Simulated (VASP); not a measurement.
# TaTi3 (Pm-3m) in VASP: single point with PBEsol

Aim: the single point of TaTi3 with PBEsol.

Everything below comes from runs of VASP 6.6.1. Logs are shortened: lines on timing, memory, paths and dates and some standing lists are left out, and cuts for length are marked.

## Step 1: The cell of the first run

The structure is cubic, space group Pm-3m (No. 221). The conventional cell has a = 4.076 Å, b = 4.076 Å, c = 4.076 Å, α = 90.00°, β = 90.00°, γ = 90.00°. Ti (site symmetry 4/mmm) has 8 Ti at 2.88 Å and 4 Ta at 2.88 Å within 3.8 Å. Ta (site symmetry m-3m) has 12 Ti at 2.88 Å within 3.8 Å.

## Step 2: Single point, PBEsol

Contents of INCAR:

```
ALGO = Normal ; EDIFF = 1E-6
ENCUT = 500 ; GGA = PS
GGA_COMPAT = F ; ISIF = 2
ISMEAR = 0 ; LASPH = T
LCHARG = T ; LELF = T
LREAL = F ; LVHAR = T
LWAVE = F ; NBANDS = 32
NELM = 120 ; PREC = Accurate
SIGMA = 0.05
```

Contents of KPOINTS:

```
k-points
0
Gamma
  6 6 6
```

Contents of POSCAR:

```
TaTi3
1.0
    4.0760235457      0.0000000000      0.0000000000
    0.0000000000      4.0760235457      0.0000000000
    0.0000000000      0.0000000000      4.0760235457
Ti Ta
3 1
Direct
    0.0000000000      0.5000000000      0.5000000000
    0.5000000000      0.0000000000      0.5000000000
    0.5000000000      0.5000000000      0.0000000000
    0.0000000000      0.0000000000      0.0000000000
```

Potentials or basis: VASP PAW PBE potentials, release 64 (Ti_sv, Ta_pv).

Run with:

```
$ cat potpaw_PBE.64/Ti_sv/POTCAR potpaw_PBE.64/Ta_pv/POTCAR > POTCAR
$ mpirun -np 1 vasp_std > vasp.out
```

OUTCAR:

```text
EDIFF = 1E-6
   ENCUT = 500
   GGA = PS
   ISIF = 2
   ISMEAR = 0
   LASPH = T
   LREAL = F
   NELM = 120
   PREC = Accurate

 ion  position               nearest neighbor table
   1  0.000  0.500  0.500-   2 2.88   3 2.88   4 2.88   3 2.88   4 2.88   2 2.88   4 2.88   4 2.88
                             2 2.88   3 2.88   3 2.88   2 2.88
   2  0.500  0.000  0.500-   1 2.88   3 2.88   4 2.88   3 2.88   4 2.88   1 2.88   3 2.88   3 2.88
                             1 2.88   4 2.88   4 2.88   1 2.88
   3  0.500  0.500  0.000-   1 2.88   2 2.88   4 2.88   1 2.88   2 2.88   2 2.88   4 2.88   2 2.88
                             1 2.88   4 2.88   1 2.88   4 2.88
   4  0.000  0.000  0.000-   1 2.88   2 2.88   3 2.88   1 2.88   2 2.88   1 2.88   3 2.88   1 2.88
                             2 2.88   3 2.88   2 2.88   3 2.88

  LATTYP: Found a simple cubic cell.
 ALAT       =     4.0760235457

  Lattice vectors:

 A1 = (   4.0760235457,   0.0000000000,   0.0000000000)
 A2 = (   0.0000000000,   4.0760235457,   0.0000000000)
 A3 = (   0.0000000000,   0.0000000000,   4.0760235457)

Analysis of symmetry for initial positions (statically):
=====================================================================
 Subroutine PRICEL returns:
 Original cell was already a primitive cell.

 Routine SETGRP: Setting up the symmetry group for a
 simple cubic supercell.

 Subroutine GETGRP returns: Found 48 space group operations
 (whereof 48 operations were pure point group operations)
 out of a pool of 48 trial point group operations.

The static configuration has the point symmetry O_h .

Analysis of symmetry for dynamics (positions and initial velocities):
=====================================================================
 Subroutine PRICEL returns:
 Original cell was already a primitive cell.

 Routine SETGRP: Setting up the symmetry group for a
 simple cubic supercell.

 Subroutine GETGRP returns: Found 48 space group operations
 (whereof 48 operations were pure point group operations)
 out of a pool of 48 trial point group operations.

The dynamic configuration has the point symmetry O_h .

 Subroutine INISYM returns: Found 48 space group operations
 (whereof 48 operations are pure point group operations),
 and found     1 'primitive' translations

----------------------------------------------------------------------------------------

                                     Primitive cell

  volume of cell :      67.7189

  direct lattice vectors                    reciprocal lattice vectors
     4.076023546  0.000000000  0.000000000     0.245337150  0.000000000  0.000000000
     0.000000000  4.076023546  0.000000000     0.000000000  0.245337150  0.000000000
     0.000000000  0.000000000  4.076023546     0.000000000  0.000000000  0.245337150

  length of vectors
     4.076023546  4.076023546  4.076023546     0.245337150  0.245337150  0.245337150

  position of ions in fractional coordinates (direct lattice)
     0.000000000  0.500000000  0.500000000
     0.500000000  0.000000000  0.500000000
     0.500000000  0.500000000  0.000000000
     0.000000000  0.000000000  0.000000000

  ion indices of the primitive-cell ions
   primitive index   ion index
                 1           1
                 2           2
                 3           3
                 4           4

----------------------------------------------------------------------------------------

 KPOINTS: k-points

Automatic generation of k-mesh.
 Grid dimensions read from file:
 generate k-points for:    6    6    6

 Generating k-lattice:

  Cartesian coordinates                     Fractional coordinates (reciprocal lattice)
     0.040889525  0.000000000  0.000000000     0.166666667  0.000000000  0.000000000
     0.000000000  0.040889525  0.000000000     0.000000000  0.166666667  0.000000000
     0.000000000  0.000000000  0.040889525     0.000000000  0.000000000  0.166666667

  Length of vectors
     0.040889525  0.040889525  0.040889525

  Shift w.r.t. Gamma in fractional coordinates (k-lattice)
     0.000000000  0.000000000  0.000000000

 Subroutine IBZKPT returns following result:
 ===========================================

 Found     20 irreducible k-points:

 Following reciprocal coordinates:
            Coordinates               Weight
  0.000000  0.000000  0.000000      1.000000
  0.166667  0.000000  0.000000      6.000000
  0.333333  0.000000  0.000000      6.000000
  0.500000  0.000000  0.000000      3.000000
  0.166667  0.166667  0.000000     12.000000
  0.333333  0.166667  0.000000     24.000000
[... 12 lines left out ...]
  0.500000  0.500000  0.333333      6.000000
  0.500000  0.500000  0.500000      1.000000
   k-points           NKPTS =     20   k-points in BZ     NKDIM =     20   number of bands    NBANDS=     32
   number of dos      NEDOS =    301   number of ions     NIONS =      4
   total plane-waves  NPLWV =  27000
   dimension x,y,z NGX =    30 NGY =   30 NGZ =   30
   dimension x,y,z NGXF=    60 NGYF=   60 NGZF=   60
   ions per type =               3   1
   NGX,Y,Z   is equivalent  to a cutoff of  12.24, 12.24, 12.24 a.u.
   NGXF,Y,Z  is equivalent  to a cutoff of  24.47, 24.47, 24.47 a.u.
 SYSTEM =  unknown system
   PREC   = accura    normal or accurate (medium, high low for compatibility)
   ISTART =      0    job   : 0-new  1-cont  2-samecut
   ICHARG =      2    charge: 1-file 2-atom 10-const
   ISPIN  =      1    spin polarized calculation?
   LNONCOLLINEAR =      F non collinear calculations
   LSORBIT =      F    spin-orbit coupling
   LASPH  =      T    aspherical Exc in radial PAW
   ENCUT  =  500.0 eV  36.75 Ry    6.06 a.u.   7.43  7.43  7.43*2*pi/ulx,y,z
   NELM   =    120;   NELMIN=  2; NELMDL= -5     # of ELM steps
   EDIFF  = 0.1E-05   stopping-criterion for ELM
   LREAL  =      F    real-space projection
   EDIFFG = 0.1E-04   stopping-criterion for IOM
   NSW    =      0    number of steps for IOM
   IBRION =     -1    ionic relax: 0-MD 1-quasi-New 2-CG
   NFREE  =      0    steps in history (QN), initial steepest desc. (CG)
   ISIF   =      2    stress and relaxation
   ISYM   =      2    0-nonsym 1-usesym 2-fastsym
   POTIM  = 0.5000    time-step for ionic-motion
   TEBEG  =    0.0;   TEEND  =   0.0 temperature during run
   PSTRESS=    0.0 pullay stress
   NELECT =      47.0000    total number of electrons
   NUPDOWN=      -1.0000    fix difference up-down
   EMIN   =  10.00;   EMAX   =-10.00  energy-range for DOS
   EFERMI =   0.00;   METHOD = LEGACY
   ISMEAR =     0;   SIGMA  =   0.05  broadening in eV -4-tet -1-fermi 0-gaus
   EFERMI_NEDOS =   21; number of points for ismear=-14 and -15
   IALGO  =     38    algorithm
   IMIX   =      4    mixing-type and parameters
     AMIX     =   0.40;   BMIX     =  1.00
     AMIX_MAG =   1.60;   BMIX_MAG =  1.00
  volume/ion in A,a.u.               =      16.93       114.25
  Fermi-wavevector in a.u.,A,eV,Ry     =   1.449453  2.739069 28.584665  2.100914
  Thomas-Fermi vector in A             =   2.567178
   LORBIT       =      0    0 simple, 1 ext, 2 COOP (PROOUT), +10 PAW based schemes
   GGA     = PS    functional components
   LHFCALC =     F    Hartree Fock is set to
   AEXX    =    0.0000 exact exchange contribution
   IVDW    =     0    specifies the selected vdW correction
   LEPSILON=     F    determine dielectric tensor
   LRPA    =     F    only Hartree local field effects (RPA)
 non-spin polarized calculation
 Gauss-broadening in eV      SIGMA  =   0.05
  energy-cutoff  :      500.00
  volume of cell :       67.72
 maximum number of plane-waves:      1743
 NGX is ok and might be reduce to    30
   NGX = 15   NGY = 15   NGZ = 15

 number of electron      47.0000024 magnetization

 Free energy of the ion-electron system (eV)
  ---------------------------------------------------
  ext. energy  EPLUGINS =         0.00000000
  ---------------------------------------------------
  free energy    TOTEN  =       -37.20753009 eV

  energy without entropy =      -37.20478781  energy(sigma->0) =      -37.20615895

 E-fermi :   7.8526     XC(G=0): -12.1017

 val. band max:        7.8250764408   @ k =   0.3333   0.3333   0.1667
 cond. band min:       7.9368730045   @ k =   0.3333   0.3333   0.0000
 fundamental gap:      0.1117965637
 Fermi energy:         7.8526166157

 k-point     1 :       0.0000    0.0000    0.0000
  band No.  band energies     occupation
      1     -48.5846      2.00000
      2     -48.4467      2.00000
      3     -48.4467      2.00000
      4     -26.1134      2.00000
      5     -26.1134      2.00000
      6     -26.1134      2.00000
[... 24 lines left out ...]
     31      11.4660      0.00000
     32      11.8008      0.00000

 k-point     2 :       0.1667    0.0000    0.0000
  band No.  band energies     occupation
      1     -48.5766      2.00000
      2     -48.4548      2.00000
      3     -48.4465      2.00000
      4     -26.1000      2.00000
      5     -26.1000      2.00000
      6     -26.0944      2.00000
[... 24 lines left out ...]
     31      11.1906      0.00000
     32      11.8538      0.00000

 k-point     3 :       0.3333    0.0000    0.0000
  band No.  band energies     occupation
      1     -48.5558      2.00000
      2     -48.4759      2.00000
      3     -48.4463      2.00000
      4     -26.0723      2.00000
      5     -26.0723      2.00000
      6     -26.0547      2.00000
[... 24 lines left out ...]
     31      10.7763      0.00000
     32      10.9104      0.00000

 k-point     4 :       0.5000    0.0000    0.0000
  band No.  band energies     occupation
      1     -48.5392      2.00000
      2     -48.4926      2.00000
      3     -48.4461      2.00000
      4     -26.0577      2.00000
      5     -26.0577      2.00000
      6     -26.0339      2.00000
[... 514 lines left out ...]
     31       8.9317      0.00000
     32      11.4051      0.00000

 k-point    19 :       0.5000    0.5000    0.3333
  band No.  band energies     occupation
      1     -48.4918      2.00000
      2     -48.4918      2.00000
      3     -48.4918      2.00000
      4     -26.1618      2.00000
      5     -26.1618      2.00000
      6     -26.1440      2.00000
[... 24 lines left out ...]
     31       8.6701      0.00000
     32      11.2695      0.00000

 k-point    20 :       0.5000    0.5000    0.5000
  band No.  band energies     occupation
      1     -48.4917      2.00000
      2     -48.4917      2.00000
      3     -48.4917      2.00000
      4     -26.1816      2.00000
      5     -26.1816      2.00000
      6     -26.1816      2.00000
[... 24 lines left out ...]
     31       8.6611      0.00000
     32      11.4950      0.00000

------------------------ aborting loop because EDIFF is reached ----------------------------------------

  FORCE on cell =-STRESS in cart. coord.  units (eV):
  Direction    XX          YY          ZZ          XY          YZ          ZX
  --------------------------------------------------------------------------------------
  -------------------------------------------------------------------------------------
  Total       -0.0924722     -0.0924722     -0.0924722     -0.0000000     -0.0000000      0.0000000
  in kB       -2.1878218     -2.1878218     -2.1878218     -0.0000000     -0.0000000      0.0000000
  external PRESSURE =      -2.1878218 kB  Pullay stress =       0.0000000 kB

 VOLUME and BASIS-vectors are now :
 -----------------------------------------------------------------------------
  energy-cutoff  :      500.00
  volume of cell :       67.72
      direct lattice vectors                 reciprocal lattice vectors
     4.076023546  0.000000000  0.000000000     0.245337150  0.000000000  0.000000000
     0.000000000  4.076023546  0.000000000     0.000000000  0.245337150  0.000000000
     0.000000000  0.000000000  4.076023546     0.000000000  0.000000000  0.245337150

 POSITION                                       TOTAL-FORCE (eV/Angst)
 -----------------------------------------------------------------------------------
      0.00000      2.03801      2.03801         0.000000      0.000000      0.000000
      2.03801      0.00000      2.03801         0.000000      0.000000      0.000000
      2.03801      2.03801      0.00000         0.000000      0.000000      0.000000
      0.00000      0.00000      0.00000         0.000000      0.000000      0.000000
 -----------------------------------------------------------------------------------
    total drift:                                0.000000      0.000000     -0.000000

  FREE ENERGIE OF THE ION-ELECTRON SYSTEM (eV)
  ---------------------------------------------------
  free  energy   TOTEN  =       -37.2075300923 eV

  energy  without entropy=      -37.2047878107  energy(sigma->0) =      -37.20615895
```

Wall time 51 s (1 thread of Intel Xeon 8481C, shared host); peak memory 0.19 GiB.

Results:

- Free energy: -37.2075 eV
- Pressure: -0.2 GPa
- Band gap on the k mesh: zero (an odd number of electrons rules out a gap without spin polarisation)

Caveat: the PAW data sets were made with another functional, which shifts forces and pressure a little; spin-orbit coupling is left out, which moves the levels of the heavy elements.

The gap in the log of VASP goes by the Fermi energy; the results here count the filled bands.